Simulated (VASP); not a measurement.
Write the native input for VASP 6.6.1 that does the following.

```yaml
Task: single point
Functional: PBEsol
Potentials_or_basis: VASP PAW PBE potentials, release 64 (Li_sv, C)
Cutoff: 520 eV
k_mesh: 12 × 12 × 10
Occupations: gaussian, width 0.1 eV
Spin: no spin polarisation
Dipole_correction: no
Further_INCAR_settings: ALGO = Normal; EDIFF = 1e-06; NBANDS = 22
```

The structure of LiC6 lies in POSCAR:

```
LiC6
1.0
    4.3022301790      0.0000000000      0.0000000000
   -2.1511150895      3.7258406279      0.0000000000
    0.0000000000      0.0000000000      3.5618808149
Li C
1 6
Direct
    0.0000000000      0.0000000000      0.0000000000
    0.0000000000      0.3336688841      0.5000000000
    0.6663311159      0.6663311159      0.5000000000
    0.3336688841      0.0000000000      0.5000000000
    0.0000000000      0.6663311159      0.5000000000
    0.3336688841      0.3336688841      0.5000000000
    0.6663311159      0.0000000000      0.5000000000
```

The cell comes from a database or a generator and needn't be the stable form of this composition.

The input as run:

INCAR

```
SYSTEM = LiC6
ALGO     = Normal         ! electronic algorithm
EDIFF    = 1E-6           ! SCF threshold, eV
ENCUT    = 520            ! plane-wave cutoff, eV
GGA      = PS             ! functional
ISIF     = 2              ! what is computed and relaxed
ISMEAR   = 0              ! smearing method
LASPH    = .TRUE.         ! aspherical terms in the spheres
LCHARG   = .FALSE.        ! write CHGCAR
LREAL    = .FALSE.        ! projectors in reciprocal space
LWAVE    = .FALSE.        ! write WAVECAR
NBANDS   = 22             ! bands
NELM     = 100            ! most SCF steps
PREC     = Accurate       ! precision mode
SIGMA    = 0.1            ! smearing width, eV
```

KPOINTS

```
k-points
0
G
  12 12 10
  0 0 0
```

Potentials or basis: VASP PAW PBE potentials, release 64 (Li_sv, C).

The run is started by

```console
$ cat potpaw_PBE.64/Li_sv/POTCAR potpaw_PBE.64/C/POTCAR > POTCAR
$ mpirun -np 1 vasp_std > vasp.out
```

It gave:

```json
{
 "Largest force": "0.007 eV/Å",
 "Band gap on the k mesh": "none (metal or under the smearing width)"
}
```

Caveat: the PAW data sets were made with another functional, which shifts forces and pressure a little.

It took 59 s on 1 thread of Intel(R) Xeon(R) Platinum 8488C (Sapphire Rapids), on a shared host, peak memory 0.23 GiB.
